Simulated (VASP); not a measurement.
# Ta2O5 (I4/mmm) in VASP: further runs

Runs on Ta2O5. Level: r2SCAN. Tasks: single point.

Everything below comes from runs of VASP 6.6.1. Logs are shortened: lines on timing, memory, paths and dates and some standing lists are left out, and cuts for length are marked.

**1. The cell of the first run**

The structure is tetragonal, space group I4/mmm (No. 139). The conventional cell has a = 5.247 Å, b = 5.247 Å, c = 9.551 Å, α = 90.00°, β = 90.00°, γ = 90.00°. Ta (site symmetry 4mm) has 5 O at 1.88 to 1.92 Å within 2.5 Å. Within 2.5 Å of O (site symmetry 4/mmm) lie 2 Ta at 1.88 Å. Within 2.5 Å of O (site symmetry 2/m) lie 2 Ta at 1.92 Å.

**2. Single point, r2SCAN**

POSCAR

```
Ta2O5
1.0
   -2.6235558931      2.6235558931      4.7757106043
    2.6235558931     -2.6235558931      4.7757106043
    2.6235558931      2.6235558931     -4.7757106043
Ta O
2 5
Direct
    0.1972472311      0.1972472311      0.0000000000
    0.8027527689      0.8027527689      0.0000000000
    0.0000000000      0.0000000000      0.0000000000
    0.5000000000      0.0000000000      0.0000000000
    0.0000000000      0.5000000000      0.0000000000
    0.0000000000      0.0000000000      0.5000000000
    0.5000000000      0.5000000000      0.5000000000
```

INCAR.step1

```
SYSTEM = Ta2O5
PREC = Accurate ; ENCUT = 660
ISMEAR = 0 ; SIGMA = 0.02
LREAL = .FALSE. ; LASPH = .TRUE.
NELM = 120 ; NBANDS = 37
GGA = PE ; ALGO = Normal
EDIFF = 1E-5 ; LWAVE = .TRUE.
LCHARG = .FALSE. ; GGA_COMPAT = .FALSE.
```

INCAR.step2

```
SYSTEM = Ta2O5
PREC = Accurate ; ENCUT = 660
EDIFF = 1E-6 ; ISMEAR = 0
SIGMA = 0.02 ; LREAL = .FALSE.
LASPH = .TRUE. ; NELM = 120
ALGO = Normal ; ISIF = 2
LWAVE = .FALSE. ; LCHARG = .FALSE.
METAGGA = R2SCAN ; LMIXTAU = .TRUE.
NBANDS = 37 ; ISTART = 1
GGA_COMPAT = .FALSE.
```

KPOINTS

```
regular mesh
0
G
  8 8 8
  0 0 0
```

Potentials or basis: VASP PAW PBE potentials, release 64 (Ta_sv_GW, O).

On the command line:

```console
$ cat potpaw_PBE.64/Ta_sv_GW/POTCAR potpaw_PBE.64/O/POTCAR > POTCAR
$ cp INCAR.step1 INCAR
$ mpirun -np 1 vasp_std > vasp.out
$ cp INCAR.step2 INCAR
$ mpirun -np 1 vasp_std > vasp.out
```

OUTCAR:

```text
SYSTEM = Ta2O5
   PREC = Accurate
   ENCUT = 660
   EDIFF = 1E-6
   ISMEAR = 0
   LREAL = .FALSE.
   LASPH = .TRUE.
   NELM = 120
   ISIF = 2
   METAGGA = R2SCAN
   ISTART = 1

 ion  position               nearest neighbor table
   1  0.197  0.197  0.000-   3 1.88   4 1.92   5 1.92   7 1.92   6 1.92
   2  0.803  0.803  0.000-   3 1.88   4 1.92   5 1.92   6 1.92   7 1.92
   3  0.000  0.000  0.000-   1 1.88   2 1.88
   4  0.500  0.000  0.000-   1 1.92   2 1.92
   5  0.000  0.500  0.000-   1 1.92   2 1.92
   6  0.000  0.000  0.500-   1 1.92   2 1.92
   7  0.500  0.500  0.500-   2 1.92   1 1.92

  LATTYP: Found a body centered tetragonal cell.
 ALAT       =     5.2471117862
 C/A-ratio  =     1.8203197488

  Lattice vectors:

 A1 = (  -2.6235558931,   2.6235558931,   4.7757106043)
 A2 = (   2.6235558931,  -2.6235558931,   4.7757106043)
 A3 = (   2.6235558931,   2.6235558931,  -4.7757106043)

Analysis of symmetry for initial positions (statically):
=====================================================================
 Subroutine PRICEL returns:
 Original cell was already a primitive cell.

 Routine SETGRP: Setting up the symmetry group for a
 body centered tetragonal supercell.

 Subroutine GETGRP returns: Found 16 space group operations
 (whereof 16 operations were pure point group operations)
 out of a pool of 16 trial point group operations.

The static configuration has the point symmetry D_4h.

Analysis of symmetry for dynamics (positions and initial velocities):
=====================================================================
 Subroutine PRICEL returns:
 Original cell was already a primitive cell.

 Routine SETGRP: Setting up the symmetry group for a
 body centered tetragonal supercell.

 Subroutine GETGRP returns: Found 16 space group operations
 (whereof 16 operations were pure point group operations)
 out of a pool of 16 trial point group operations.

The dynamic configuration has the point symmetry D_4h.

 Subroutine INISYM returns: Found 16 space group operations
 (whereof 16 operations are pure point group operations),
 and found     1 'primitive' translations

----------------------------------------------------------------------------------------

                                     Primitive cell

  volume of cell :     131.4857

  direct lattice vectors                    reciprocal lattice vectors
    -2.623555893  2.623555893  4.775710604     0.000000000  0.190581036  0.104696461
     2.623555893 -2.623555893  4.775710604     0.190581036  0.000000000  0.104696461
[... 102 lines left out ...]
   ISYM   =      2    0-nonsym 1-usesym 2-fastsym
   POTIM  = 0.5000    time-step for ionic-motion
   TEBEG  =    0.0;   TEEND  =   0.0 temperature during run
   PSTRESS=    0.0 pullay stress
   NELECT =      56.0000    total number of electrons
   NUPDOWN=      -1.0000    fix difference up-down
   EMIN   =  10.00;   EMAX   =-10.00  energy-range for DOS
   EFERMI =   0.00;   METHOD = LEGACY
   ISMEAR =     0;   SIGMA  =   0.02  broadening in eV -4-tet -1-fermi 0-gaus
   EFERMI_NEDOS =   21; number of points for ismear=-14 and -15
   IALGO  =     38    algorithm
   IMIX   =      4    mixing-type and parameters
     AMIX     =   0.40;   BMIX     =  1.00
     AMIX_MAG =   1.60;   BMIX_MAG =  1.00
  volume/ion in A,a.u.               =      18.78       126.76
  Fermi-wavevector in a.u.,A,eV,Ry     =   1.231718  2.327610 20.641797  1.517129
  Thomas-Fermi vector in A             =   2.366517
   LORBIT       =      0    0 simple, 1 ext, 2 COOP (PROOUT), +10 PAW based schemes
   METAGGA = R2SCAN    functional components
   LHFCALC =     F    Hartree Fock is set to
   AEXX    =    0.0000 exact exchange contribution
   IVDW    =     0    specifies the selected vdW correction
   LEPSILON=     F    determine dielectric tensor
   LRPA    =     F    only Hartree local field effects (RPA)
 non-spin polarized calculation
 Gauss-broadening in eV      SIGMA  =   0.02
  energy-cutoff  :      660.00
  volume of cell :      131.49
 maximum number of plane-waves:      5084
 NGX is ok and might be reduce to    54
   NGX = 25   NGY = 25   NGZ = 25

 number of electron      55.9999999 magnetization

 Free energy of the ion-electron system (eV)
  ---------------------------------------------------
  ext. energy  EPLUGINS =         0.00000000
  ---------------------------------------------------
  free energy    TOTEN  =      -152.65775061 eV

  energy without entropy =     -152.65775061  energy(sigma->0) =     -152.65775061

 E-fermi :   1.0843     XC(G=0):  -8.7096

 val. band max:        0.9441774839   @ k =   0.0000   0.0000   0.0000
 cond. band min:       3.0775152090   @ k =   0.0000   0.0000   0.0000
 fundamental gap:      2.1333377251
 Fermi energy:         1.0843194829

 k-point     1 :       0.0000    0.0000    0.0000
  band No.  band energies     occupation
      1     -69.3627      2.00000
      2     -69.3593      2.00000
      3     -35.4242      2.00000
      4     -35.2994      2.00000
      5     -35.1780      2.00000
      6     -35.1780      2.00000
[... 949 lines left out ...]
     36       7.1238      0.00000
     37       7.9735      0.00000

 [... further k-points ...]

------------------------ aborting loop because EDIFF is reached ----------------------------------------

  FORCE on cell =-STRESS in cart. coord.  units (eV):
  Direction    XX          YY          ZZ          XY          YZ          ZX
  --------------------------------------------------------------------------------------
  -------------------------------------------------------------------------------------
  Total        0.1140730      0.1140730      0.1070869      0.0000000      0.0000000      0.0000000
  in kB        1.3900001      1.3900001      1.3048726      0.0000000      0.0000000      0.0000000
  external PRESSURE =       1.3616243 kB  Pullay stress =       0.0000000 kB

 VOLUME and BASIS-vectors are now :
 -----------------------------------------------------------------------------
  energy-cutoff  :      660.00
  volume of cell :      131.49
      direct lattice vectors                 reciprocal lattice vectors
    -2.623555893  2.623555893  4.775710604     0.000000000  0.190581036  0.104696461
     2.623555893 -2.623555893  4.775710604     0.190581036  0.000000000  0.104696461
     2.623555893  2.623555893 -4.775710604     0.190581036  0.190581036  0.000000000

 POSITION                                       TOTAL-FORCE (eV/Angst)
 -----------------------------------------------------------------------------------
      0.00000      0.00000      1.88399        -0.000000     -0.000000      0.041146
      0.00000      0.00000      7.66743        -0.000000     -0.000000     -0.041146
      0.00000      0.00000      0.00000         0.000000      0.000000     -0.000000
     -1.31178      1.31178      2.38786         0.000000      0.000000     -0.000000
      1.31178     -1.31178      2.38786         0.000000      0.000000     -0.000000
      1.31178      1.31178     -2.38786         0.000000      0.000000     -0.000000
      1.31178      1.31178      2.38786         0.000000      0.000000     -0.000000
 -----------------------------------------------------------------------------------
    total drift:                                0.000000     -0.000000      0.000000

  FREE ENERGIE OF THE ION-ELECTRON SYSTEM (eV)
  ---------------------------------------------------
  free  energy   TOTEN  =      -152.6577506146 eV

  energy  without entropy=     -152.6577506146  energy(sigma->0) =     -152.65775061
```

OSZICAR.step1:

```text
N       E                     dE             d eps       ncg     rms          rms(c)
DAV:   1     0.619484121593E+03    0.61948E+03   -0.35298E+04  4374   0.170E+03
DAV:   2    -0.368985695711E+02   -0.65638E+03   -0.63980E+03  6307   0.414E+02
DAV:   3    -0.910305669973E+02   -0.54132E+02   -0.53955E+02  5440   0.125E+02
DAV:   4    -0.918956433075E+02   -0.86508E+00   -0.86394E+00  6114   0.167E+01
[... 10 lines left out ...]
DAV:  15    -0.726964043653E+02   -0.72370E-03   -0.52398E-03  4654   0.323E-01    0.530E+00
DAV:  16    -0.726970558690E+02   -0.65150E-03   -0.23822E-03  4703   0.295E-01    0.260E+00
DAV:  17    -0.726969488022E+02    0.10707E-03   -0.38997E-04  5448   0.113E-01    0.887E-01
DAV:  18    -0.726969657792E+02   -0.16977E-04   -0.39041E-05  4059   0.422E-02    0.591E-01
DAV:  19    -0.726969677558E+02   -0.19766E-05   -0.97715E-06  3375   0.224E-02
   1 F= -.72696968E+02 E0= -.72696968E+02  d E =-.223445E-15
```

Run time: 27 min. Hardware: 1 thread of AMD EPYC 9R45 (Zen 5), shared host; peak memory 0.61 GiB.

What came out:

```yaml
Free_energy: -152.6578 eV
Pressure: 0.1 GPa
Largest_force: 0.041 eV/Å
Band_gap_on_the_k_mesh: 2.13 eV
```

Forces on the atoms (eV/Å):
```
Ta   0.000  0.000  0.041
Ta   0.000  0.000 -0.041
O    0.000  0.000  0.000
O    0.000  0.000  0.000
O    0.000  0.000  0.000
O    0.000  0.000  0.000
O    0.000  0.000  0.000
```

Caveat: the PAW data sets were made with another functional, which shifts forces and pressure a little; spin-orbit coupling is left out, which moves the levels of the heavy elements.

**3. Single point, r2SCAN**

POSCAR is that of step 2.

INCAR.step1

```
SYSTEM = Ta2O5
ALGO     = Normal         ! electronic algorithm
EDIFF    = 1E-4           ! SCF threshold, eV
ENCUT    = 520            ! plane-wave cutoff, eV
GGA      = PE             ! functional
ISMEAR   = 0              ! smearing method
LASPH    = .True.         ! aspherical terms in the spheres
LCHARG   = .False.        ! write CHGCAR
LREAL    = .False.        ! projectors in reciprocal space
LWAVE    = .True.         ! write WAVECAR
NBANDS   = 35             ! bands
NELM     = 60             ! most SCF steps
PREC     = Accurate       ! precision mode
SIGMA    = 0.05           ! smearing width, eV
```

INCAR.step2

```
SYSTEM = Ta2O5
ALGO     = Normal         ! electronic algorithm
EDIFF    = 1E-6           ! SCF threshold, eV
ENCUT    = 520            ! plane-wave cutoff, eV
ISIF     = 2              ! what is computed and relaxed
ISMEAR   = 0              ! smearing method
ISTART   = 1            
LASPH    = .True.         ! aspherical terms in the spheres
LCHARG   = .False.        ! write CHGCAR
LMIXTAU  = .True.       
LREAL    = .False.        ! projectors in reciprocal space
LWAVE    = .False.        ! write WAVECAR
METAGGA  = R2SCAN         ! meta-GGA
NBANDS   = 35             ! bands
NELM     = 60             ! most SCF steps
PREC     = Accurate       ! precision mode
SIGMA    = 0.05           ! smearing width, eV
```

KPOINTS

```
k-points
0
Gamma
  6 6 6
  0 0 0
```

Potentials or basis: VASP PAW PBE potentials, release 64 (Ta_pv, O).

On the command line:

```console
$ cat potpaw_PBE.64/Ta_pv/POTCAR potpaw_PBE.64/O/POTCAR > POTCAR
$ cp INCAR.step1 INCAR
$ mpirun -np 1 vasp_std > vasp.out
$ cp INCAR.step2 INCAR
$ mpirun -np 1 vasp_std > vasp.out
```

It took 24 min on 1 thread of AMD EPYC 7R43 (Zen 3), shared host; peak memory 0.38 GiB.

The run converged. Its results:

- Free energy: -147.3928 eV
- Pressure: 1.0 GPa
- Largest force: 0.019 eV/Å
- Band gap on the k mesh: 2.12 eV

Forces on the atoms (eV/Å):
```
Ta   0.000  0.000  0.019
Ta   0.000  0.000 -0.019
O    0.000  0.000  0.000
O    0.000  0.000  0.000
O    0.000  0.000  0.000
O    0.000  0.000  0.000
O    0.000  0.000  0.000
```

Stress tensor (GPa, compression positive):
```
1.18 0.00 0.00
0.00 1.18 0.00
0.00 0.00 0.79
```

Levels at points of the mesh, in eV from the valence-band top:
| k point | band 24 | band 25 | band 26 | band 27 | band 28 | band 29 |
| --- | --- | --- | --- | --- | --- | --- |
| (0.00, 0.00, 0.00) | -1.21 | -1.21 | 0.00 | 2.12 | 2.38 | 2.38 |
| (0.50, 0.00, 0.00) | -2.13 | -0.85 | -0.83 | 3.51 | 4.13 | 4.55 |
| (0.50, 0.50, 0.00) | -2.27 | -2.25 | -2.12 | 2.43 | 4.32 | 4.33 |
| (0.50, 0.50, 0.50) | -1.26 | -1.26 | 0.00 | 2.24 | 4.25 | 4.25 |

Caveat: the PAW data sets were made with another functional, which shifts forces and pressure a little; spin-orbit coupling is left out, which moves the levels of the heavy elements. A k mesh can miss the band edges.
